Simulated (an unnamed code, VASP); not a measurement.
# Cross-check of NaH between VASP and the unnamed code, part 2 of 2

Wanted: the spread between two codes on one cell, functional and k mesh. The cell is taken from a series of runs on this material, whose earlier steps may have relaxed, scaled, displaced or heated it; both programs get it as it stands.

VASP 6.6.1 and the unnamed code.

So far: Set-up; VASP: zone-centre phonons, PBEsol.

### 3. The unnamed code: zone-centre phonons, PBEsol

Level of this step: the unnamed code beside VASP: Kohn-Sham DFT, plane waves, PBEsol (unnamed code).

The unnamed code runs on its default PAW (the set named soft_2) files.

The same cell, functional and mesh now go to the unnamed code, which takes its cutoff from its data sets.

Input file input.yaml:

```yaml
crystal:
  lattice:
    - [0.0, 2.3956887567, 2.3956887567]
    - [2.3956887567, 0.0, 2.3956887567]
    - [2.3956887567, 2.3956887567, 0.0]
  atoms:
    - { symbol: Na, position: [0.0, 0.0, 0.0] }
    - { symbol: H, position: [0.5, 0.5, 0.5] }
kpoints:
  mp_grid: { grid: [8, 8, 8] }
hamiltonian:
  xc: pbesol
scf:
  occupations: { method: fixed }
output:
  eigenvalues: true
phonons:
  method: dfpt
  dielectric: true
  rigid_motions: translations
  qmesh: [4, 4, 4]
  temperatures: { t_max: 1000, t_step: 50 }
  qpath:
    path:
      - [[0.0, 0.0, 0.0], [0.5, 0.0, 0.5], [0.625, 0.25, 0.625]]
      - [[0.375, 0.375, 0.75], [0.0, 0.0, 0.0], [0.5, 0.5, 0.5], [0.5, 0.25, 0.75], [0.5, 0.0, 0.5]]
    npoints: 10
```

The run is started by

```bash
> dft run input.yaml --threads 2 --pin off --max-ram 5120MiB --backend cpu --events-out ev --progress --plain --runs-dir out
```

Numbers of over 12 decimals in the logs are rounded to 6 here.

Log:

```text
Engine: dft, aarch64-unknown-linux-gnu
Pseudopotentials: kind: paw
Pseudopotential: Na, paw, valence charge 9, recommended cutoff 420 eV (normal), Na.paw
Pseudopotential: H, paw, valence charge 1, recommended cutoff 420 eV (normal), H.paw
Functional definition: PBEsol
  exchange = pbesol_x
  correlation = pbesol_c
Crystal: 2 atoms, lattice volume = 27.499 Å³
Basis set: ecut = 420 eV, 537 PW (Γ), exchange–correlation on 48×48×48 points (8 copies of the dense FFT grid, shifted against one another)
Bands: 9, of which v1, the nominal top of the filled ones, is band 5 counted from 1 (4 counted from 0)
Symmetry: 48 space group operations
k-points: 59 of 512 (irreducible under 8 space group operations, time reversal used)
Non-local potential: Na, projectors of the file, l = 0: 3, l = 1: 2, l = 2: 1
Non-local potential: H, projectors of the file, l = 0: 2, l = 1: 1
PAW form: soft (Blöchl's): semilocal exchange-correlation on the pseudo side does not see the compensation charge
PAW frozen core: Na, regenerated for the run's functional, and the local potential with it (the file was generated under x = pbe(κ = 0.804, μ = 0.219515), c = pbe(β = 0.066725))
PAW one-centre angular grid: Na, 110 points (default); XC on 64 Gauss nodes
PAW one-centre angular grid: H, 110 points (default); XC on 64 Gauss nodes
Initial density: superposition of atomic densities (neutral atoms: chi_scale 0, normalization atom), corrected by the library's trained network
Initial wavefunctions: pseudopotential atomic-orbital guess
Functional: x = pbesol(κ = 0.804, μ = 0.123457), c = pbesol(β = 0.046)
SCF iter   1: F=—  HF=-1491.914744 eV  |F-HF|=—  |Δ(HF+E_count)|=         —  Δρ=6.62e-3  dr2=1.03e-2  ethr=1.77e-3  ⟨swp⟩=4.3  Hψ=2964  notcnv=0  defer=110
preconditioner: auto → none  [insulator: Δε(μ)=3.508 eV  Ē_g=11.093 eV  n_scr=8 (ndim 8)  ℏωp=10.0 eV  f_vac=0.000  ε∞_Penn≈1.8]
SCF iter   2: F=—  HF=-1491.910869 eV  |F-HF|=—  |Δ(HF+E_count)|=   3.88e-3  Δρ=1.92e-3  dr2=9.19e-4  ethr=1.03e-4  ⟨swp⟩=1.7  Hψ=1059  notcnv=0  defer=98
SCF iter   3: F=—  HF=-1491.910587 eV  |F-HF|=—  |Δ(HF+E_count)|=   2.82e-4  Δρ=8.81e-5  dr2=1.19e-6  ethr=9.19e-6  ⟨swp⟩=2.0  Hψ=702  notcnv=0  defer=116
SCF iter   4: F=—  HF=-1491.910587 eV  |F-HF|=—  |Δ(HF+E_count)|=   5.28e-7  Δρ=2.85e-5  dr2=1.18e-7  ethr=1.19e-8  ⟨swp⟩=2.1  Hψ=614  notcnv=0  defer=48
SCF iter   5: F=—  HF=-1491.910587 eV  |F-HF|=—  |Δ(HF+E_count)|=   3.10e-7  Δρ=4.92e-6  dr2=5.76e-9  ethr=1.18e-9  ⟨swp⟩=3.0  Hψ=826  notcnv=0  defer=49
SCF iter   6: F=-1491.910587 eV  HF=-1491.910587 eV  |F-HF|=1.23e-11  |Δ(HF+E_count)|=  9.21e-11  Δρ=3.53e-7  dr2=1.06e-11  ethr=1.00e-12  ⟨swp⟩=5.9  Hψ=3345  notcnv=0
SCF 1 converged in 6 iterations: F = -1491.910587 eV  dr2 = 1.06e-11
  greatest PAW one-centre occupation: 0.999 electrons in one spin orbital (limit 2), on the Na atom at site 0 (counted from 0), in its partial waves of l = 0
DFPT response loops at Γ: preconditioner auto → none (the input reference at scf.mixing.eps_inf says where Resta's filter doesn't serve); β = 0.50; Broyden in place of MSR1
── the response to a field inside a basis, on 8×8×8 k-points: an SCF that follows is theirs, and a resumed run solves both again ──
Bands: 6, of which v1, the nominal top of the filled ones, is band 5 counted from 1 (4 counted from 0)
k-points: 60 of 512 (irreducible under 12 space group operations)
Initial density: handed on by an earlier stage of this run
Initial wavefunctions: pseudopotential atomic-orbital guess (no wavefunctions were taken with the density)
Eigensolver: Dense (60 Hₖ)
SCF iter   1: F=—  HF=-1491.910745 eV  |F-HF|=—  |Δ(HF+E_count)|=         —  Δρ=2.36e-4  dr2=2.23e-6  ethr=1.00e-1
preconditioner: auto → none  [insulator: Δε(μ)=3.766 eV  Ē_g=6.829 eV  n_scr=8 (ndim 8)  ℏωp=10.0 eV  f_vac=0.000  ε∞_Penn≈3.2]
SCF iter   2: F=—  HF=-1491.910748 eV  |F-HF|=—  |Δ(HF+E_count)|=   3.08e-6  Δρ=1.17e-4  dr2=5.36e-7  ethr=2.23e-8
SCF iter   3: F=-1491.910750 eV  HF=-1491.910750 eV  |F-HF|=1.00e-9  |Δ(HF+E_count)|=   1.19e-6  Δρ=1.30e-5  dr2=9.73e-9  ethr=5.36e-9
SCF 1 converged in 3 iterations: F = -1491.910750 eV  dr2 = 9.73e-9
DFPT response loops at Γ: mixed as the last ones told, above
NSCF: frozen V_eff on 29 k-points
NSCF: frozen V_eff on 576 k-points
DFPT response loops at q = (0, 0, 0.25) (fractional): mixed as the last ones told, above
NSCF: frozen V_eff on 300 k-points
DFPT response loops at q = (0, 0, -0.5) (fractional): mixed as the last ones told, above
NSCF: frozen V_eff on 328 k-points
DFPT response loops at q = (0, 0.25, 0.25) (fractional): mixed as the last ones told, above
NSCF: frozen V_eff on 1024 k-points
DFPT response loops at q = (0, 0.25, -0.5) (fractional): mixed as the last ones told, above
NSCF: frozen V_eff on 576 k-points
DFPT response loops at q = (0, 0.25, -0.25) (fractional): mixed as the last ones told, above
NSCF: frozen V_eff on 190 k-points
DFPT response loops at q = (0, -0.5, -0.5) (fractional): mixed as the last ones told, above
NSCF: frozen V_eff on 328 k-points
DFPT response loops at q = (0.25, -0.5, -0.25) (fractional): mixed as the last ones told, above
SCF converged after 6 iterations
Free energy (F): -1491.910587 eV
Harris-Foulkes:  -1491.910587 eV  (|F-HF|=1.23e-11)
Internal energy: -1491.910587 eV  (E = F + TS)
E sigma→0 (E₀):  -1491.910587 eV
Fermi energy:    0.977836 eV
--- Per-component energies (eV) ---
  E_band       = -224.453902
  E_kinetic    = 133.886824
  E_local      = -1320.313293  (includes V_loc(G=0)·N_el)
  E_nonlocal   = 117.281162
  E_hartree    = 472.599681
  E_xc         = -47.214112
  E_vxc        = -61.146607  (∫ρ·V_xc dr)
  E_paw        = -253.790640  (= ΣΔE_a)
  E_vpaw       = -39.360487  (= ΣTr[D̂ρ^β])
  E_aug_tail   = -0.000912  (compensation charges beyond the density's cutoff)
  E_ewald      = -594.413991
  E_core_change = 0.054694  (= ΣΔE_core)
  E_smearing   = -0.000000  (= −TS)
  E_closure    = 0.000000  (closes the sum)
  Σ components = -1491.910587   (vs F -1491.910587, Δ=0.00e0)
--- Band table (eV; the first three rows and the last of 59) ---
  k-point 0: bands = ["-48.9448", "-20.9867", "-20.9867", "-20.9867", "-2.8083", "11.6246", "16.5410", "16.5410", "16.5410"]
  k-point 1: bands = ["-48.9437", "-21.0024", "-20.9886", "-20.9886", "-2.5322", "10.6732", "13.9335", "15.7767", "15.7767"]
  k-point 2: bands = ["-48.9409", "-21.0399", "-20.9930", "-20.9930", "-1.7460", "8.2079", "12.5116", "14.9856", "14.9856"]
  k-point 58: bands = ["-48.9345", "-21.0513", "-21.0513", "-21.0246", "0.9778", "6.8456", "6.8456", "9.3610", "17.5479"]
--- Phonons (Γ-DFPT): 2 representative perturbations + reference, on 59 of 512 k-points (Σ response iterations 7) ---
  k mesh reduced under 8 symmetry operations, with k and −k counted as one. Each operation leaves every solved perturbation unchanged. A smaller set is not considered because the run solves the response to a homogeneous field
  ASR residual: 2.067e-4 → 0.000e0 eV/Å²; symmetrization residual: 2.488e-7 eV/Å²
  ASR residual per site (eV/Å²): 1.62e-4 2.07e-4
  Γ frequencies (cm⁻¹): 0.00 0.00 0.00 519.44 519.44 519.44
  ε∞ (high-frequency dielectric tensor):
        3.250786    -0.000000    -0.000000
       -0.000000     3.250786    -0.000000
       -0.000000    -0.000000     3.250786
  ε⁰ (static dielectric tensor: ions relaxed, cell fixed):
        9.572577    -0.000000    -0.000000
       -0.000000     9.572577    -0.000000
       -0.000000    -0.000000     9.572577
  ε⁰ − ε∞ (ionic part):
        6.321791     0.000000    -0.000000
        0.000000     6.321791    -0.000000
       -0.000000    -0.000000     6.321791
  softest optical mode at Γ: 519.44 cm⁻¹; the repairs (sum rule, projections) moved no ω² at Γ by more than (7.49 cm⁻¹)²
  Born effective charges Z* (e; rows j = field, columns β = displacement):
    site 0:
         0.95943    0.00000   -0.00000
        -0.00000    0.95943   -0.00000
        -0.00000   -0.00000    0.95943
    site 1:
        -0.95943   -0.00000    0.00000
         0.00000   -0.95943    0.00000
         0.00000    0.00000   -0.95943
  Z* charge neutrality: 1.113e-4 e pre-enforcement
  solved inside a basis spanned on kpoints, on 8×8×8 k-points, its susceptibility summed on 12×12×12: ε∞ is read to err by 6.9e-3, Z* by 9.6e-3 e (field_mesh: kpoints solves on kpoints); Z* is corrected for what the basis lacks
  optical modes at Γ without the LO–TO term, one row a degenerate level:
      ω (cm⁻¹)  modes    IR ((D/Å)²/amu)
        519.44      3            65.9759
  optical modes at Γ + LO–TO along q̂ = [1.0000, 0.0000, 0.0000]:
      ω (cm⁻¹)  modes    IR ((D/Å)²/amu)
        519.44      2            43.9839
        891.36      1            21.9920
  optical modes at Γ + LO–TO along q̂ = [0.0000, 1.0000, 0.0000]:
      ω (cm⁻¹)  modes    IR ((D/Å)²/amu)
        519.44      2            43.9839
        891.36      1            21.9920
  optical modes at Γ + LO–TO along q̂ = [0.0000, 0.0000, 1.0000]:
      ω (cm⁻¹)  modes    IR ((D/Å)²/amu)
        519.44      2            43.9839
        891.36      1            21.9920
--- Phonons (arbitrary-q DFPT): 8 irreducible q on the 4×4×4 mesh ---
  q = [0.0000, 0.0000, 0.0000] (star 1, of the zone-centre solve; hermiticity 5.19e-7, symmetrization 2.39e-13): -0.00 -0.00 0.00 519.44 519.44 519.44
  q = [0.0000, 0.0000, 0.2500] (star 8, 2 solved perturbations on 288 of 512 k-point pairs; hermiticity 2.01e-7, symmetrization 9.68e-13): 92.71 92.71 166.43 554.81 554.81 885.30
  q = [0.0000, 0.0000, -0.5000] (star 4, 2 solved perturbations on 150 of 512 k-point pairs; hermiticity 6.41e-9, symmetrization 3.21e-9): 124.50 124.50 239.40 585.47 585.47 875.41
  q = [0.0000, 0.2500, 0.2500] (star 6, 4 solved perturbations in 528 linear systems a pass and spin channel, the states on 164 of 512 k-point pairs; hermiticity 2.24e-7, symmetrization 4.67e-13): 107.56 107.56 164.24 610.61 610.61 864.16
  q = [0.0000, 0.2500, -0.5000] (star 24, 4 solved perturbations in 1600 linear systems a pass and spin channel, the states on 512 of 512 k-point pairs; hermiticity 1.43e-7, symmetrization 7.00e-8): 131.60 153.91 204.87 634.46 687.12 833.74
  q = [0.0000, 0.2500, -0.2500] (star 12, 4 solved perturbations in 904 linear systems a pass and spin channel, the states on 288 of 512 k-point pairs; hermiticity 1.54e-7, symmetrization 5.87e-13): 123.03 152.91 196.75 580.16 687.95 842.87
  q = [0.0000, -0.5000, -0.5000] (star 3, 4 solved perturbations in 308 linear systems a pass and spin channel, the states on 95 of 512 k-point pairs; hermiticity 3.68e-8, symmetrization 1.45e-9): 139.64 139.64 205.01 679.32 679.32 837.20
  q = [0.2500, -0.5000, -0.2500] (star 6, 4 solved perturbations in 502 linear systems a pass and spin channel, the states on 164 of 512 k-point pairs; hermiticity 1.64e-8, symmetrization 2.34e-9): 154.16 179.80 179.80 684.51 761.23 761.23
  sum rule: each row above includes the acoustic sum rule's correction from the zone centre's row sums; it moved no ω² by more than (7.47 cm⁻¹)²
  mesh force constants: q→R imaginary residual 2.00e-18; ASR residual 2.067e-4 → 0.000e0 eV/Å²; symmetrization residual 2.220e-15 eV/Å²
  interpolated dispersion: 63 rows × 6 modes
  density of states and harmonic sums: on the 24×24×24 q-mesh, interpolated from the force constants of a 4×4×4 supercell (with the dipole–dipole term)
  largest difference from the sums on the solved wave vectors: F 1.03e-2 eV, S 1.44e-5 and C_V 3.93e-6 eV/K
  zero-point energy: 0.159460 eV/cell   skipped modes (ω ≤ 0): 3   left out of the sums: 3.62e-5 of the cell's modes: C_V's classical limit lies that fraction below 3 k_B per atom; for a crystal, a wire or a layer, F and S can be off by more, and a phonons.interpolated_qmesh denser along its periods is the remedy for the sampling
```

The job ended after 45 s (2 threads of Arm Neoverse V1, shared host).

### 4. Comparison

Known differences besides the potentials themselves: fixed occupations in the unnamed code, narrow Gaussian smearing in VASP; VASP's run holds the zone centre alone; VASP's response is taken on the typed mesh, the unnamed code refines its own for the field response alone; the data sets hold 10 valence electrons in the unnamed code (on its default PAW (the set named soft_2) files) and 8 in VASP; the cutoff is 420 eV in the unnamed code and 500 eV in VASP; the unnamed code makes its cores anew for this functional, VASP keeps those of its PBE data sets. Total energies have different zeros and are not compared.

The two programs side by side:

```
                                     quantity  unnamed  VASP  difference
                                        ε∞ xx    3.25   3.25     +0.16 %
                                        ε∞ yy    3.25   3.25     +0.16 %
                                        ε∞ zz    3.25   3.25     +0.16 %
Born charge of Na1 (mean of the diagonal) (e)    0.96   0.96        0.00
 Born charge of H2 (mean of the diagonal) (e)   -0.96  -0.96        0.00
                   optical mode 1 to 3 (cm⁻¹)   519.4  525.1     -1.08 %
```

Modes are paired by rising frequency, not by their patterns, so a pair may set unlike modes beside each other; they are those without the splitting of longitudinal modes.

### 5. Outcome

```yaml
r_m_s_difference_of_the_optical_zone_centre_modes_each_program_s_sorted_by_frequency_zone_centre_phonons_pbesol: 5.6 cm⁻¹
difference_in_optical_mode_1_to_3_zone_centre_phonons_pbesol: -1.1 %
```

What this shows: The r.m.s. difference of the optical zone-centre modes, each program's sorted by frequency is 5.6 cm⁻¹ (zone-centre phonons, PBEsol). The data sets hold unlike numbers of valence electrons (10 in the unnamed code and 8 in VASP), so part of the differences may come from the potentials. Among the rows given in per cent, the largest difference of the zone-centre phonons, PBEsol pair is in optical mode 1 to 3, -1.1 %. How closely two codes agree says nothing of how well the functional describes the real material.

[Lines on the potential files, build, host, timing and source positions are cut from VASP's logs without a mark.]

[Logs are printed without paths, hosts, clocks, repeated set-up lines and the standing remarks that a program may print on its own settings, such as how far it seeks lower states.]

[Hosts, paths, dates, database ids (printed as entryN), source tags and the programs' standing remarks are cut or masked in the printed files.]

[VASP runs that did not converge can be left out without a line of their own.]
